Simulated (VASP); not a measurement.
# Y2C (R-3m) in VASP: single point with PBE+D3(BJ)

Aim: the single point of Y2C with PBE+D3(BJ).

All numbers are computed with VASP 6.6.1; they aren't measurements. Logs are shortened: lines on timing, memory, paths and dates and some standing lists are left out, and cuts for length are marked.

### Step 1. Starting point

It takes space group R-3m (No. 166, trigonal). Conventional cell: a = 3.620 Å, b = 3.620 Å, c = 18.351 Å, α = 90.00°, β = 90.00°, γ = 120.00°. Y (site symmetry 3m) has 3 C at 2.48 Å as nearest neighbours. C (site symmetry -3m) has 6 Y at 2.48 Å as nearest neighbours.

The cell comes from a database or a generator and needn't be the stable form of this composition.

### Step 2. Single point, PBE+D3(BJ)

Input file INCAR:

```
SYSTEM = Y2C
  PREC = Accurate
  ENCUT = 520
  EDIFF = 1E-6
  ISMEAR = 0
  SIGMA = 0.1
  LREAL = .False.
  LASPH = .True.
  NELM = 100
  ALGO = Normal
  ISIF = 2
  LWAVE = .False.
  LCHARG = .False.
  GGA = PE
  IVDW = 12
  NBANDS = 20
```

Input file KPOINTS:

```
Automatic mesh
0
Gamma
  6 6 6
  0 0 0
```

Input file POSCAR:

```
Y2C
1.0
    1.8101329800      1.0450807800      6.1169219000
   -1.8101329800      1.0450807800      6.1169219000
    0.0000000000     -2.0901615600      6.1169219000
Y C
2 1
Direct
    0.7397458000      0.7397458000      0.7397458000
    0.2602541700      0.2602541700      0.2602541700
    0.0000000000      0.0000000000      0.0000000000
```

Potentials or basis: VASP PAW PBE potentials, release 64 (Y_sv, C).

Command:

```sh
cat potpaw_PBE.64/Y_sv/POTCAR potpaw_PBE.64/C/POTCAR > POTCAR
mpirun -np 1 vasp_std > vasp.out
```

OUTCAR:

```text
SYSTEM = Y2C
   PREC = Accurate
   ENCUT = 520
   EDIFF = 1E-6
   ISMEAR = 0
   LREAL = .False.
   LASPH = .True.
   NELM = 100
   ISIF = 2
   GGA = PE
   IVDW = 12
 IVDW          = 12

 ion  position               nearest neighbor table
   1  0.740  0.740  0.740-   3 2.48   3 2.48   3 2.48   2 3.40   2 3.40   2 3.40   2 4.02   2 4.02
                             2 4.02
   2  0.260  0.260  0.260-   3 2.48   3 2.48   3 2.48   1 3.40   1 3.40   1 3.40   1 4.02   1 4.02
                             1 4.02
   3  0.000  0.000  0.000-   1 2.48   1 2.48   1 2.48   2 2.48   2 2.48   2 2.48

  LATTYP: Found a trigonal (rhomboedric) cell.
 ALAT       =     6.4641711590
 COS(alpha) =     0.8431713972

  Lattice vectors:

 A1 = (   1.8101329800,   1.0450807800,   6.1169219000)
 A2 = (  -1.8101329800,   1.0450807800,   6.1169219000)
 A3 = (   0.0000000000,  -2.0901615600,   6.1169219000)

Analysis of symmetry for initial positions (statically):
=====================================================================
 Subroutine PRICEL returns:
 Original cell was already a primitive cell.

 Routine SETGRP: Setting up the symmetry group for a
 trigonal (rhombohedral) supercell.

 Subroutine GETGRP returns: Found 12 space group operations
 (whereof 12 operations were pure point group operations)
 out of a pool of 12 trial point group operations.

The static configuration has the point symmetry D_3d.

Analysis of symmetry for dynamics (positions and initial velocities):
=====================================================================
 Subroutine PRICEL returns:
 Original cell was already a primitive cell.

 Routine SETGRP: Setting up the symmetry group for a
 trigonal (rhombohedral) supercell.

 Subroutine GETGRP returns: Found 12 space group operations
 (whereof 12 operations were pure point group operations)
 out of a pool of 12 trial point group operations.

The dynamic configuration has the point symmetry D_3d.

 Subroutine INISYM returns: Found 12 space group operations
 (whereof 12 operations are pure point group operations),
 and found     1 'primitive' translations

----------------------------------------------------------------------------------------

                                     Primitive cell

  volume of cell :      69.4296

  direct lattice vectors                    reciprocal lattice vectors
     1.810132980  1.045080780  6.116921900     0.276222800  0.159477305  0.054493639
    -1.810132980  1.045080780  6.116921900    -0.276222800  0.159477305  0.054493639
     0.000000000 -2.090161560  6.116921900     0.000000000 -0.318954611  0.054493639

  length of vectors
     6.464171159  6.464171159  6.464171167     0.323576270  0.323576270  0.323576267

  position of ions in fractional coordinates (direct lattice)
     0.739745800  0.739745800  0.739745800
     0.260254170  0.260254170  0.260254170
     0.000000000  0.000000000  0.000000000

  ion indices of the primitive-cell ions
   primitive index   ion index
                 1           1
                 2           2
                 3           3

----------------------------------------------------------------------------------------

 KPOINTS: Automatic mesh

Automatic generation of k-mesh.
 Grid dimensions read from file:
 generate k-points for:    6    6    6

 Generating k-lattice:

  Cartesian coordinates                     Fractional coordinates (reciprocal lattice)
     0.046037133  0.026579551  0.009082273     0.166666667  0.000000000  0.000000000
    -0.046037133  0.026579551  0.009082273     0.000000000  0.166666667  0.000000000
     0.000000000 -0.053159102  0.009082273     0.000000000  0.000000000  0.166666667

  Length of vectors
     0.053929378  0.053929378  0.053929378

  Shift w.r.t. Gamma in fractional coordinates (k-lattice)
     0.000000000  0.000000000  0.000000000

 Subroutine IBZKPT returns following result:
 ===========================================

 Found     32 irreducible k-points:

 Following reciprocal coordinates:
            Coordinates               Weight
  0.000000  0.000000  0.000000      1.000000
  0.166667 -0.000000  0.000000      6.000000
  0.333333 -0.000000  0.000000      6.000000
  0.500000 -0.000000  0.000000      3.000000
  0.166667  0.166667  0.000000      6.000000
  0.333333  0.166667  0.000000     12.000000
[... 16 lines left out ...]
  0.500000  0.500000  0.166667      6.000000
 -0.333333  0.500000  0.166667     12.000000
 [... further k-points ...]
   k-points           NKPTS =     32   k-points in BZ     NKDIM =     32   number of bands    NBANDS=     20
   number of dos      NEDOS =    301   number of ions     NIONS =      3
   total plane-waves  NPLWV = 110592
   dimension x,y,z NGX =    48 NGY =   48 NGZ =   48
   dimension x,y,z NGXF=    96 NGYF=   96 NGZF=   96
   ions per type =               2   1
   NGX,Y,Z   is equivalent  to a cutoff of  12.34, 12.34, 12.34 a.u.
   NGXF,Y,Z  is equivalent  to a cutoff of  24.69, 24.69, 24.69 a.u.
 SYSTEM =  Y2C
   PREC   = accura    normal or accurate (medium, high low for compatibility)
   ISTART =      0    job   : 0-new  1-cont  2-samecut
   ICHARG =      2    charge: 1-file 2-atom 10-const
   ISPIN  =      1    spin polarized calculation?
   LNONCOLLINEAR =      F non collinear calculations
   LSORBIT =      F    spin-orbit coupling
   LASPH  =      T    aspherical Exc in radial PAW
   ENCUT  =  520.0 eV  38.22 Ry    6.18 a.u.  12.02 12.02 12.02*2*pi/ulx,y,z
   NELM   =    100;   NELMIN=  2; NELMDL= -5     # of ELM steps
   EDIFF  = 0.1E-05   stopping-criterion for ELM
   LREAL  =      F    real-space projection
   EDIFFG = 0.1E-04   stopping-criterion for IOM
   NSW    =      0    number of steps for IOM
   IBRION =     -1    ionic relax: 0-MD 1-quasi-New 2-CG
   NFREE  =      0    steps in history (QN), initial steepest desc. (CG)
   ISIF   =      2    stress and relaxation
   ISYM   =      2    0-nonsym 1-usesym 2-fastsym
   POTIM  = 0.5000    time-step for ionic-motion
   TEBEG  =    0.0;   TEEND  =   0.0 temperature during run
   PSTRESS=    0.0 pullay stress
   NELECT =      26.0000    total number of electrons
   NUPDOWN=      -1.0000    fix difference up-down
   EMIN   =  10.00;   EMAX   =-10.00  energy-range for DOS
   EFERMI =   0.00;   METHOD = LEGACY
   ISMEAR =     0;   SIGMA  =   0.10  broadening in eV -4-tet -1-fermi 0-gaus
   EFERMI_NEDOS =   21; number of points for ismear=-14 and -15
   IALGO  =     38    algorithm
   IMIX   =      4    mixing-type and parameters
     AMIX     =   0.40;   BMIX     =  1.00
     AMIX_MAG =   1.60;   BMIX_MAG =  1.00
  volume/ion in A,a.u.               =      23.14       156.18
  Fermi-wavevector in a.u.,A,eV,Ry     =   1.180007  2.229889 18.944964  1.392416
  Thomas-Fermi vector in A             =   2.316307
   LORBIT       =      0    0 simple, 1 ext, 2 COOP (PROOUT), +10 PAW based schemes
   GGA     = PE    functional components
   LHFCALC =     F    Hartree Fock is set to
   AEXX    =    0.0000 exact exchange contribution
   IVDW    =    12    specifies the selected vdW correction
   LEPSILON=     F    determine dielectric tensor
   LRPA    =     F    only Hartree local field effects (RPA)
 non-spin polarized calculation
 Gauss-broadening in eV      SIGMA  =   0.10
  energy-cutoff  :      520.00
  volume of cell :       69.43
 maximum number of plane-waves:      1895
   NGX = 25   NGY = 25   NGZ = 25

 number of electron      26.0000000 magnetization

 Free energy of the ion-electron system (eV)
  ---------------------------------------------------
  ext. energy  EPLUGINS =         0.00000000
  ---------------------------------------------------
  free energy    TOTEN  =       -23.02995253 eV

  energy without entropy =      -23.01432245  energy(sigma->0) =      -23.02213749

 E-fermi :   3.2638     XC(G=0):  -9.7617

 val. band max:        3.2090311173   @ k =   0.5000   0.5000   0.0000
 cond. band min:       3.2747379181   @ k =   0.5000   0.5000   0.1667
 fundamental gap:      0.0657068008
 Fermi energy:         3.2637743821

 k-point     1 :       0.0000    0.0000    0.0000
  band No.  band energies     occupation
      1     -38.8560      2.00000
      2     -38.7829      2.00000
      3     -19.1984      2.00000
      4     -18.6812      2.00000
      5     -18.6812      2.00000
      6     -18.6088      2.00000
[... 12 lines left out ...]
     19       7.3923      0.00000
     20       8.0342      0.00000

 k-point     2 :       0.1667   -0.0000    0.0000
  band No.  band energies     occupation
      1     -38.8412      2.00000
      2     -38.7771      2.00000
      3     -19.1570      2.00000
      4     -18.8087      2.00000
      5     -18.7160      2.00000
      6     -18.7127      2.00000
[... 12 lines left out ...]
     19       7.4654      0.00000
     20       8.2851      0.00000

 k-point     3 :       0.3333   -0.0000    0.0000
  band No.  band energies     occupation
      1     -38.8085      2.00000
      2     -38.7684      2.00000
      3     -19.1257      2.00000
      4     -19.0234      2.00000
      5     -18.8520      2.00000
      6     -18.7807      2.00000
[... 12 lines left out ...]
     19       8.0368      0.00000
     20       8.1706      0.00000

 k-point     4 :       0.5000   -0.0000    0.0000
  band No.  band energies     occupation
      1     -38.7876      2.00000
      2     -38.7685      2.00000
      3     -19.1972      2.00000
      4     -19.1000      2.00000
      5     -18.8189      2.00000
      6     -18.8117      2.00000
[... 429 lines left out ...]
 k-point    23 :       0.5000    0.5000    0.1667
  band No.  band energies     occupation
      1     -38.8063      2.00000
      2     -38.7706      2.00000
      3     -19.1477      2.00000
      4     -19.0574      2.00000
      5     -18.7931      2.00000
      6     -18.7911      2.00000
[... 12 lines left out ...]
     19       8.0663      0.00000
     20       8.6554      0.00000

 k-point    24 :      -0.3333    0.5000    0.1667
  band No.  band energies     occupation
      1     -38.7883      2.00000
      2     -38.7678      2.00000
      3     -19.1749      2.00000
      4     -19.0880      2.00000
      5     -18.8960      2.00000
      6     -18.7866      2.00000
[... 12 lines left out ...]
     19       8.4871      0.00000
     20       8.7166      0.00000

 [... further k-points ...]

------------------------ aborting loop because EDIFF is reached ----------------------------------------

 Edisp (eV)   -0.84931

 E8    (eV) :    -0.4209

  FORCE on cell =-STRESS in cart. coord.  units (eV):
  Direction    XX          YY          ZZ          XY          YZ          ZX
  --------------------------------------------------------------------------------------
  -------------------------------------------------------------------------------------
  Total      -1.09099    -1.09099    -0.59855     0.00000    -0.00000     0.00000
  in kB     -25.17612   -25.17612   -13.81228     0.00000    -0.00000     0.00000
  external pressure =      -21.39 kB  Pullay stress =        0.00 kB

 VOLUME and BASIS-vectors are now :
 -----------------------------------------------------------------------------
  energy-cutoff  :      520.00
  volume of cell :       69.43
      direct lattice vectors                 reciprocal lattice vectors
     1.810132980  1.045080780  6.116921900     0.276222800  0.159477305  0.054493639
    -1.810132980  1.045080780  6.116921900    -0.276222800  0.159477305  0.054493639
     0.000000000 -2.090161560  6.116921900     0.000000000 -0.318954611  0.054493639

 POSITION                                       TOTAL-FORCE (eV/Angst)
 -----------------------------------------------------------------------------------
      0.00000      0.00000     13.57490         0.000000      0.000000      0.092442
      0.00000      0.00000      4.77586         0.000000     -0.000000     -0.092442
      0.00000      0.00000      0.00000         0.000000      0.000000      0.000000
 -----------------------------------------------------------------------------------
    total drift:                                0.000000      0.000000      0.000390

  FREE ENERGIE OF THE ION-ELECTRON SYSTEM (eV)
  ---------------------------------------------------
  free  energy   TOTEN  =       -23.8792588154 eV

  energy  without entropy=      -23.8636287333  energy(sigma->0) =      -23.87144377
```

Run time: 87 s. Hardware: 1 thread of Intel Xeon Platinum 8259CL at 2.50GHz (Skylake/Cascade Lake), shared host; peak memory 0.36 GiB.

What came out:

* Free energy: -23.8793 eV
* Pressure: -2.1 GPa
* Largest force: 0.092 eV/Å
* Band gap on the k mesh: none (metal or under the smearing width)
* Dispersion energy per atom: -0.283 eV

Forces on the atoms (eV/Å):
```
Y    0.000  0.000  0.092
Y    0.000  0.000 -0.092
C    0.000  0.000  0.000
```

Caveat: pairwise dispersion overbinds metals, which lowers pressure and volume.
